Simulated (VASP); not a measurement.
CsGeBr$_{3}$ in VASP 6.6.1, single-point calculation

INCAR

```
ENCUT = 520
LREAL = .FALSE.
SIGMA = 0.02
ISMEAR = -1
PREC = Accurate
LCHARG = .FALSE.
GGA = PE
IBRION = -1
MAGMOM = -3 3 3 3 3
NBANDS = 30
NSW = 0
BMIX = 2
EDIFF = 1E-7
LWAVE = .FALSE.
ISPIN = 2
LASPH = .TRUE.
ISIF = 2
ISYM = -1
NELM = 91
```

KPOINTS

```
KPOINTS created by Atomic Simulation Environment
0
Gamma
4 4 4
0 0 0
```

POSCAR

```
Cs Ge Br
 1.0000000000000000
     3.9788867884919084    2.2972113584108493    3.3919451218627197
    -3.9788867884919084    2.2972113584108493    3.3919451218627197
     0.0000000000000000   -4.5944227168216987    3.3919451218627197
 Cs  Ge  Br
   1   1   3
Cartesian
  0.0000000000000000 -0.0000000000000000  0.0112133622303219
 -0.0000000000000001  0.0000000000000001  4.8315939889344932
 -1.8831738983809512 -1.0872509571611193  3.5347035782718645
 -0.0000000000000001  2.1745019143222390  3.5347035782718645
  1.8831738983809510 -1.0872509571611191  3.5347035782718645
```

The recommended PBE PAW datasets give the neutral cell 44 valence electrons.

Command

```
mpirun -np 1 vasp_std
```

OSZICAR

```
N       E                     dE             d eps       ncg     rms          rms(c)
DAV:   1     0.388544656968E+03    0.38854E+03   -0.19122E+04  9682   0.184E+03
DAV:   2     0.463311087517E+02   -0.34221E+03   -0.32656E+03  9126   0.492E+02
DAV:   3    -0.604090737163E+01   -0.52372E+02   -0.51883E+02  9102   0.134E+02
DAV:   4    -0.838785025501E+01   -0.23469E+01   -0.23403E+01  9780   0.362E+01
DAV:   5    -0.844060114564E+01   -0.52751E-01   -0.52735E-01  9702   0.484E+00    0.259E+01
DAV:   6    -0.103431164373E+02   -0.19025E+01   -0.97123E+00  7842   0.204E+01    0.115E+01
DAV:   7    -0.100733891479E+02    0.26973E+00   -0.54558E+00  7974   0.124E+01    0.703E+00
DAV:   8    -0.132849514800E+02   -0.32116E+01   -0.21857E+00  7864   0.730E+00    0.329E+00
DAV:   9    -0.158148306309E+02   -0.25299E+01   -0.39417E+00  8780   0.738E+00    0.151E+00
DAV:  10    -0.158885452750E+02   -0.73715E-01   -0.14662E-01  9568   0.191E+00    0.825E-01
DAV:  11    -0.159411004728E+02   -0.52555E-01   -0.78709E-02  9044   0.129E+00    0.311E-01
DAV:  12    -0.159442321566E+02   -0.31317E-02   -0.60324E-03  9832   0.434E-01    0.164E-01
DAV:  13    -0.159446081971E+02   -0.37604E-03   -0.58788E-04  9446   0.147E-01    0.110E-01
DAV:  14    -0.159445070942E+02    0.10110E-03   -0.17005E-03  8934   0.226E-01    0.620E-02
DAV:  15    -0.159445268071E+02   -0.19713E-04   -0.37559E-04  9194   0.117E-01    0.486E-02
DAV:  16    -0.159445121406E+02    0.14666E-04   -0.11639E-04  9680   0.658E-02    0.272E-02
DAV:  17    -0.159445143410E+02   -0.22003E-05   -0.79454E-05  9196   0.534E-02    0.101E-02
DAV:  18    -0.159445184556E+02   -0.41147E-05   -0.14275E-05  9010   0.279E-02    0.572E-03
DAV:  19    -0.159445206001E+02   -0.21445E-05   -0.34226E-06  9218   0.142E-02    0.298E-03
DAV:  20    -0.159445208980E+02   -0.29790E-06   -0.93222E-07  9044   0.692E-03    0.170E-03
DAV:  21    -0.159445209396E+02   -0.41528E-07   -0.21733E-07  8238   0.375E-03
   1 F= -.15944521E+02 E0= -.15944521E+02  d E =-.457789E-11  mag=    -0.0000
```

It converged. Results: pressure 0.9 GPa; largest force 0.26 eV/Å; magnetic moment of the cell 0.00 μB.

On sound settings PBE gives a gap of 1.35 eV on its mesh and a pressure of 0.9 GPa for the intended cell.

The run took about 11 min on one core of a shared host (Intel Xeon Platinum 8488C) and held 0.69 GiB at most.
